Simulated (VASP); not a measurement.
# Tl6IBr: Br into a neighbouring Tl vacancy

Aim: the barrier for one hop in Tl6IBr: Br into a neighbouring Tl vacancy. The cell takes the structure of Tl3Br from the Materials Project database, with elements swapped. The cell is invented: it takes the structure of a Materials Project entry for Tl3Br (space group 139 there), with some of its atoms replaced by other elements, volume scaled by an estimate. It may not be a known or stable phase.

Calculated with VASP 6.6.1; PBE; plane waves and PAW (Tl, I, Br), in the first sound run; inputs show where later runs differ.

## Step 1: The host crystal

It takes space group P4/mmm (No. 123, tetragonal). Conventional cell: a = 4.860 Å, b = 4.860 Å, c = 11.858 Å, α = 90.00°, β = 90.00°, γ = 90.00°. Nearest to Tl lie 4 Tl at 3.44 Å. Nearest to Tl lie 4 I at 3.44 Å. Nearest to Tl lie 4 Br at 3.44 Å. Nearest to I lie 4 Tl at 3.44 Å. Nearest to Br lie 4 Tl at 3.44 Å. It derives from Tl3Br. It takes the structure of a Materials Project entry for Tl3Br (space group 139 there), with some of its atoms replaced by other elements, volume scaled by an estimate. Farther neighbours and most contacts between anions are not listed.

## Step 2: Relax the host

First cell and atoms are relaxed at a raised cutoff, so that later runs start from this functional's own cell.

INCAR reads:

```
SYSTEM = Tl6IBr
PREC = Accurate
ENCUT = 350
EDIFF = 1E-06
NELM = 120
ISMEAR = 0
SIGMA = 0.1
LREAL = .FALSE.
ALGO = Normal
GGA = PE
NBANDS = 24
LORBIT = 11
LWAVE = .FALSE.
LCHARG = .FALSE.
KPAR = 3
IBRION = 2
NSW = 40
ISIF = 3
EDIFFG = -0.02
POTIM = 0.4
```

POSCAR reads:

```
Tl6IBr
1.0
    4.8602620000      0.0000000000      0.0000000000
    0.0000000000      4.8602620000      0.0000000000
    0.0000000000      0.0000000000     11.8576170000
Tl I Br
6 1 1
Direct
    0.5000000000      0.0000000000      0.7500000000
    0.0000000000      0.5000000000      0.2500000000
    0.0000000000      0.5000000000      0.7500000000
    0.5000000000      0.0000000000      0.2500000000
    0.5000000000      0.5000000000      0.0000000000
    0.0000000000      0.0000000000      0.5000000000
    0.0000000000      0.0000000000      0.0000000000
    0.5000000000      0.5000000000      0.5000000000
```

KPOINTS reads:

```
Automatic mesh
0
Gamma
4 4 2
0 0 0
```

Potentials, in the order of the species: Tl, I and Br (PBE family, release 64).

Launch:

```sh
> mpirun -np 3 vasp_std
```

Log:

```text
[banner, memory and clock lines left out]
running    3 mpi-ranks, on    1 nodes
 distrk:  each k-point on    1 cores,    3 groups
 distr:  one band on    1 cores,    1 groups

 POSCAR found type information on POSCAR TlI Br
 POSCAR found :  3 types and       8 ions
 LDA part: xc-table for (Slater+PW92), standard interpolation
 POSCAR, INCAR and KPOINTS ok, starting setup
 FFT: planning ... GRIDC
 FFT: planning ... GRID_SOFT
 FFT: planning ... GRID
 WAVECAR not read
 entering main loop
       N       E                     dE             d eps       ncg     rms          rms(c)
DAV:   1     0.190206038457E+03    0.19021E+03   -0.67616E+03   576   0.711E+02
DAV:   2     0.822765098568E+01   -0.18198E+03   -0.17071E+03   744   0.155E+02
DAV:   3    -0.179996772384E+02   -0.26227E+02   -0.25473E+02   760   0.611E+01
DAV:   4    -0.188460661893E+02   -0.84639E+00   -0.84318E+00   696   0.131E+01
DAV:   5    -0.188734256005E+02   -0.27359E-01   -0.27355E-01   800   0.250E+00    0.460E+00
DAV:   6    -0.186087409796E+02    0.26468E+00   -0.34081E-01   728   0.265E+00    0.265E+00
DAV:   7    -0.185865432724E+02    0.22198E-01   -0.31378E-01   752   0.200E+00    0.793E-01
DAV:   8    -0.185854033464E+02    0.11399E-02   -0.74329E-02   680   0.116E+00    0.208E-01
DAV:   9    -0.185834610422E+02    0.19423E-02   -0.11432E-02   728   0.539E-01    0.702E-02
DAV:  10    -0.185836019633E+02   -0.14092E-03   -0.17459E-03   704   0.176E-01    0.571E-02
DAV:  11    -0.185835841941E+02    0.17769E-04   -0.33455E-04   776   0.861E-02    0.287E-02
DAV:  12    -0.185835889422E+02   -0.47481E-05   -0.58064E-05   664   0.317E-02    0.245E-02
DAV:  13    -0.185835877527E+02    0.11895E-05   -0.31880E-06   720   0.784E-03    0.109E-02
DAV:  14    -0.185835870853E+02    0.66744E-06   -0.33608E-06   616   0.716E-03
   1 F= -.18583587E+02 E0= -.18574468E+02  d E =-.185836E+02
 curvature:   0.00 expect dE= 0.000E+00 dE for cont linesearch  0.000E+00
 trial: gam= 0.00000 g(F)=  0.616E-03 g(S)=  0.336E-02 ort = 0.000E+00 (trialstep = 0.100E+01)
 search vector abs. value=  0.398E-02
 bond charge predicted
       N       E                     dE             d eps       ncg     rms          rms(c)
DAV:   1    -0.185915952294E+02   -0.80075E-02   -0.87931E-02   632   0.115E+00    0.315E-01
DAV:   2    -0.185872953058E+02    0.42999E-02   -0.78947E-03   656   0.404E-01    0.138E-01
DAV:   3    -0.185868459501E+02    0.44936E-03   -0.35761E-03   648   0.220E-01    0.666E-02
DAV:   4    -0.185868066771E+02    0.39273E-04   -0.14268E-04   736   0.606E-02    0.700E-02
DAV:   5    -0.185867791086E+02    0.27569E-04   -0.75272E-05   672   0.337E-02    0.334E-02
DAV:   6    -0.185867697428E+02    0.93657E-05   -0.31192E-05   784   0.250E-02    0.538E-03
DAV:   7    -0.185867708690E+02   -0.11262E-05   -0.83546E-06   648   0.114E-02    0.614E-03
DAV:   8    -0.185867704094E+02    0.45960E-06   -0.30890E-07   392   0.272E-03
   2 F= -.18586770E+02 E0= -.18577468E+02  d E =-.318332E-02
[...]
3 F= -.18588345E+02 E0= -.18578819E+02  d E =-.475758E-02
[...]
4 F= -.18588390E+02 E0= -.18578820E+02  d E =-.480341E-02
[...]
5 F= -.18589368E+02 E0= -.18579781E+02  d E =-.977623E-03
[...]
6 F= -.18591764E+02 E0= -.18582064E+02  d E =-.337333E-02
[...]
7 F= -.18594097E+02 E0= -.18583847E+02  d E =-.570641E-02
[...]
8 F= -.18594168E+02 E0= -.18583743E+02  d E =-.577725E-02
 curvature:  -8.72 expect dE=-0.274E-02 dE for cont linesearch -0.259E-09
 trial: gam= 0.30602 g(F)=  0.334E-04 g(S)=  0.281E-03 ort = 0.171E-06 (trialstep = 0.389E+01)
 search vector abs. value=  0.407E-03
 bond charge predicted
       N       E                     dE             d eps       ncg     rms          rms(c)
DAV:   1    -0.185965375309E+02   -0.23697E-02   -0.83274E-02   576   0.125E+00    0.191E-01
DAV:   2    -0.185953599921E+02    0.11775E-02   -0.39526E-03   720   0.292E-01    0.105E-01
DAV:   3    -0.185950703910E+02    0.28960E-03   -0.10736E-03   672   0.129E-01    0.382E-02
DAV:   4    -0.185950237837E+02    0.46607E-04   -0.73377E-05   768   0.404E-02    0.455E-02
DAV:   5    -0.185950083874E+02    0.15396E-04   -0.29655E-05   720   0.231E-02    0.256E-02
DAV:   6    -0.185950057858E+02    0.26016E-05   -0.95793E-06   744   0.133E-02    0.596E-03
DAV:   7    -0.185950062478E+02   -0.46203E-06   -0.18166E-06   408   0.572E-03
   9 F= -.18595006E+02 E0= -.18584836E+02  d E =-.838499E-03
 trial-energy change:   -0.000838  1 .order   -0.000839   -0.001225   -0.000453
 step:   6.1757(harm=  6.1757)  dis= 0.00898  next Energy=   -18.595140 (dE=-0.972E-03)
 reached required accuracy - stopping structural energy minimisation
```

It took 65 s on 3 MPI ranks of AMD EPYC 7R43, shared host; peak memory 0.74 GiB; 3.2 min of CPU time.

Lines that name or quote the potential files are left out of all logs, and their timing lines are given in words.

From OUTCAR (step 2):

```text
ion  position               nearest neighbor table
   1  0.500  0.000  0.750-   3 3.44   3 3.44   3 3.44   3 3.44   5 3.83   5 3.83   6 3.83   6 3.83
                             7 3.83   7 3.83
   2  0.000  0.500  0.250-   4 3.44   4 3.44   4 3.44   4 3.44   5 3.83   6 3.83   7 3.83   6 3.83
                             5 3.83   7 3.83
   3  0.000  0.500  0.750-   1 3.44   1 3.44   1 3.44   1 3.44   5 3.83   6 3.83   7 3.83   6 3.83
                             5 3.83   7 3.83
   4  0.500  0.000  0.250-   2 3.44   2 3.44   2 3.44   2 3.44   5 3.83   5 3.83   6 3.83   6 3.83
                             7 3.83   7 3.83
   5  0.500  0.500  0.000-   7 3.44   7 3.44   7 3.44   7 3.44   1 3.83   1 3.83   4 3.83   2 3.83
                             2 3.83   3 3.83   3 3.83   4 3.83
   6  0.000  0.000  0.500-   8 3.44   8 3.44   8 3.44   8 3.44   1 3.83   2 3.83   3 3.83   2 3.83
                             1 3.83   4 3.83   3 3.83   4 3.83
   7  0.000  0.000  0.000-   5 3.44   5 3.44   5 3.44   5 3.44   1 3.83   2 3.83   3 3.83   2 3.83
                             1 3.83   4 3.83   3 3.83   4 3.83
   8  0.500  0.500  0.500-   6 3.44   6 3.44   6 3.44   6 3.44

  LATTYP: Found a simple tetragonal cell.
 ALAT       =     4.8602620000
 C/A-ratio  =     2.4397073656

 Subroutine GETGRP returns: Found 16 space group operations
 (whereof 16 operations were pure point group operations)

The static configuration has the point symmetry D_4h.

 Found     12 irreducible k-points:

   k-points           NKPTS =     12   k-points in BZ     NKDIM =     12   number of bands    NBANDS=     24

   dimension x,y,z NGX =    30 NGY =   30 NGZ =   72
   dimension x,y,z NGXF=    60 NGYF=   60 NGZF=  144

   ENCUT  =  350.0 eV  25.72 Ry    5.07 a.u.   7.41  7.41 18.09*2*pi/ulx,y,z

   NELECT =      32.0000    total number of electrons

 k-points in reciprocal lattice and weights: Automatic mesh
   0.00000000  0.00000000  0.00000000       0.031
   0.25000000  0.00000000  0.00000000       0.125
   0.50000000  0.00000000  0.00000000       0.062
   0.25000000  0.25000000  0.00000000       0.125
   0.50000000  0.25000000  0.00000000       0.125
   0.50000000  0.50000000  0.00000000       0.031
   0.00000000  0.00000000  0.50000000       0.031
   0.25000000  0.00000000  0.50000000       0.125
   0.50000000  0.00000000  0.50000000       0.062
   0.25000000  0.25000000  0.50000000       0.125
   0.50000000  0.25000000  0.50000000       0.125
   0.50000000  0.50000000  0.50000000       0.031

 average (electrostatic) potential at core
       1 -42.1329       2 -42.1329       3 -42.1329       4 -42.1329       5 -42.0454
       6 -42.1377       7 -93.1852       8 -62.6719

 E-fermi :   3.7902

 k-point     1 :       0.0000    0.0000    0.0000
  band No.  band energies     occupation
    ...
     13       0.0838      2.00000
     14       0.9662      2.00000
     15       3.6767      1.89178
     16       3.8298      0.57637
     17       3.8298      0.57637
     18       4.2024      0.00000
     19       4.2024      0.00000
     20       5.1321      0.00000
     21       5.7234      0.00000
     22       6.4869      0.00000
    ...

 k-point     2 :       0.2500    0.0000    0.0000
  band No.  band energies     occupation
    ...
     11       0.3051      2.00000
     12       0.6507      2.00000
     13       0.8671      2.00000
     14       1.0507      2.00000
     15       3.2118      2.00000
     16       4.2656      0.00000
     17       4.3934      0.00000
     18       4.5231      0.00000
     19       4.9262      0.00000
     20       5.2433      0.00000
    ...

 k-point     3 :       0.5000    0.0000    0.0000
  band No.  band energies     occupation
    ...
     10       0.3510      2.00000
     11       0.5043      2.00000
     12       0.5919      2.00000
     13       1.1849      2.00000
     14       1.6972      2.00000
     15       3.8778      0.21541
     16       3.8901      0.15781
     17       3.9654      0.01322
     18       4.0537      0.00019
     19       4.8056      0.00000
    ...

  Total       -0.0803327     -0.0803327      0.0711436      0.0000000      0.0000000      0.0000000
  in kB       -0.4670443     -0.4670443      0.4136198      0.0000000      0.0000000      0.0000000
  external PRESSURE =      -0.1734896 kB  Pullay stress =       0.0000000 kB

  energy-cutoff  :      350.00
  volume of cell :      275.58
      direct lattice vectors                 reciprocal lattice vectors
     4.847995855  0.000000000  0.000000000     0.206270803  0.000000000 -0.000000000
     0.000000000  4.847995855  0.000000000     0.000000000  0.206270803  0.000000000
     0.000000000 -0.000000000 11.725205180     0.000000000 -0.000000000  0.085286354

 POSITION                                       TOTAL-FORCE (eV/Angst)
 -----------------------------------------------------------------------------------
      2.42400      4.84800      8.74104        -0.000000      0.000000     -0.007559
      0.00000      2.42400      2.98417         0.000000     -0.000000      0.007559
      0.00000      2.42400      8.74104        -0.000000      0.000000     -0.007559
      2.42400     -0.00000      2.98417         0.000000     -0.000000      0.007559
      2.42400      2.42400     11.72521         0.000000      0.000000      0.000000
      0.00000     -0.00000      5.86260         0.000000      0.000000      0.000000
      0.00000     -0.00000     11.72521         0.000000      0.000000      0.000000
      2.42400      2.42400      5.86260         0.000000      0.000000      0.000000
 -----------------------------------------------------------------------------------
    total drift:                                0.000000      0.000000      0.000000

  FREE ENERGIE OF THE ION-ELECTRON SYSTEM (eV)
  ---------------------------------------------------
  free  energy   TOTEN  =       -18.5950062478 eV

  energy  without entropy=      -18.5746651437  energy(sigma->0) =      -18.58483570

 reached required accuracy - stopping structural energy minimisation

 total charge
# of ion       s       p       d       tot
------------------------------------------
    1        1.682   0.511   0.044   2.236
    2        1.682   0.511   0.044   2.236
    3        1.682   0.511   0.044   2.236
    4        1.682   0.511   0.044   2.236
    5        1.716   0.461   0.050   2.228
    6        1.713   0.420   0.039   2.172
    7        1.525   2.741   0.015   4.281
    8        1.621   3.189   0.008   4.817
--------------------------------------------------
tot         13.301   8.855   0.287  22.443

[... 3 further parts left out ...]
```

CONTCAR:

```
Tl6IBr
   1.00000000000000
     4.8479958548949265    0.0000000000000000    0.0000000000000000
     0.0000000000000000    4.8479958548949265    0.0000000000000000
     0.0000000000000000   -0.0000000000000000   11.7252051797891479
  Tl              I               Br
     6     1     1
Direct
     0.5000000000000000    1.0000000000000000    0.7454913759673245
     0.0000000000000000    0.5000000000000000    0.2545086240326756
     0.0000000000000000    0.5000000000000000    0.7454913759673245
     0.5000000000000000    0.0000000000000000    0.2545086240326756
     0.5000000000000000    0.5000000000000000    1.0000000000000000
     0.0000000000000000    0.0000000000000000    0.5000000000000000
     0.0000000000000000    0.0000000000000000    1.0000000000000000
     0.5000000000000000    0.5000000000000000    0.5000000000000000
```

The k-mesh is coarse for a metal. The data set Tl keeps the semicore shell frozen, which is cheaper and a little less accurate. The run keeps the 16 symmetry operations of its start, so it cannot find a distortion of lower symmetry.

Relaxation path:

```
step  energy less that of the first step (eV)  largest force (eV/Å)  pressure (GPa)  volume (Å³)
   1                                   0.0000                0.0632           -0.28       280.10
   2                                  -0.0032                0.0623           -0.14       278.15
   3                                  -0.0048                0.0612            0.02       275.94
   4                                  -0.0048                0.0609            0.05       275.51
   5                                  -0.0058                0.0570            0.05       275.43
   6                                  -0.0082                0.0450            0.04       275.20
   7                                  -0.0105                0.0200            0.04       274.73
   8                                  -0.0106                0.0147            0.04       274.63
   9                                  -0.0114                0.0076           -0.02       275.58
```

```
conventional cell, symmetrised  before   after  change
                         a (Å)   4.860   4.848  -0.3 %
                         b (Å)   4.860   4.848  -0.3 %
                         c (Å)  11.858  11.725  -1.1 %
              volume (Å³/atom)   35.01   34.45  -1.6 %
```

The atoms that moved most (Å, as changes of fractional coordinates times the final cell):

```
atom     dx     dy      dz  length
 Tl2  0.000  0.000   0.053   0.053
 Tl4  0.000  0.000   0.053   0.053
 Tl1  0.000  0.000  -0.053   0.053
 Tl3  0.000  0.000  -0.053   0.053
```

The relaxed structure:

```xyz
8
Lattice="4.8480 0.0000 0.0000 0.0000 4.8480 0.0000 0.0000 0.0000 11.7252" Properties=species:S:1:pos:R:3 pbc="T T T"
Tl    2.4240    0.0000    8.7410
Tl    0.0000    2.4240    2.9842
Tl    0.0000    2.4240    8.7410
Tl    2.4240    0.0000    2.9842
Tl    2.4240    2.4240    0.0000
Tl    0.0000    0.0000    5.8626
I     0.0000    0.0000    0.0000
Br    2.4240    2.4240    5.8626
```

This step gave:

```yaml
electronic_cycles: 63
electrons: 32
free_energy_toten: -18.60 eV
energy_at_zero_smearing: -18.58 eV
fermi_energy: 3.790 eV
labelled_metallic_from_the_levels_on_this_mesh: yes
```

The run ended after 9 ionic steps, 0.011 eV below its first step, once forces and stress met EDIFFG = -0.02.

(Part 1 of 4 ends here.)

[Lines on the potential files, build, host, timing and source positions are cut from VASP's logs without a mark.]

[Logs are printed without paths, hosts, clocks, repeated set-up lines and the standing remarks that a program may print on its own settings, such as how far it seeks lower states.]

[Hosts, paths, dates, database ids (printed as entryN), source tags and the programs' standing remarks are cut or masked in the printed files.]

[Runs that stopped without an error message from VASP are left out.]
